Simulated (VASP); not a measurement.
The system is La3Tl.

```xyz
4
Lattice="5.0600 0.0000 0.0000 0.0000 5.0600 0.0000 0.0000 0.0000 5.0600" Properties=species:S:1:pos:R:3 pbc="T T T"
Tl    0.0000    0.0000    0.0000
La    2.5300    2.5300    0.0000
La    2.5300    0.0000    2.5300
La    0.0000    2.5300    2.5300
```

* Program: VASP 6.6.1
* Task: relaxation of cell and atoms
* Functional: PBE
* Dispersion: D3
* Potentials or basis: VASP PAW PBE potentials, release 64 (Tl_d, La)
* Cutoff: 600 eV
* k mesh: 4 × 4 × 4
* Occupations: methfessel-paxton, width 0.2 eV
* Spin: spin-orbit coupling, no magnetisation

At the start: pressure -1.7 GPa; volume 32.39 Å³/atom.

Question: How do energy, volume and symmetry change on relaxing?

Answer: Over 3 steps the energy falls by 7.7 meV/atom and the volume is 31.01 Å³/atom (-4.3 %); space group Pm-3m (No. 221, to 0.05 Å).

The path:
```
step  energy change (eV)  largest force (eV/Å)  pressure (GPa)  volume (Å³)
   1              0.0000                0.0000           -1.72       129.55
   2             -0.0300                0.0000            0.32       123.14
   3             -0.0309                0.0000            0.00       124.03
```

Final structure:
```
Tl La
1.0
     4.98700    0.00000    0.00000
     0.00000    4.98700    0.00000
     0.00000    0.00000    4.98700
Tl La
1 3
Direct
  0.00000 0.00000 0.00000
  0.50000 0.50000 0.00000
  0.50000 0.00000 0.50000
  0.00000 0.50000 0.50000
```

The PBE+D3 cell relaxation with spin-orbit coupling behind this (4 atoms in its input) took 7.2 min of wall time on one MPI rank of Intel Xeon Platinum 8488C (Sapphire Rapids). Command: `mpirun -np 1 vasp_ncl > vasp.out`. The host was shared with other jobs.
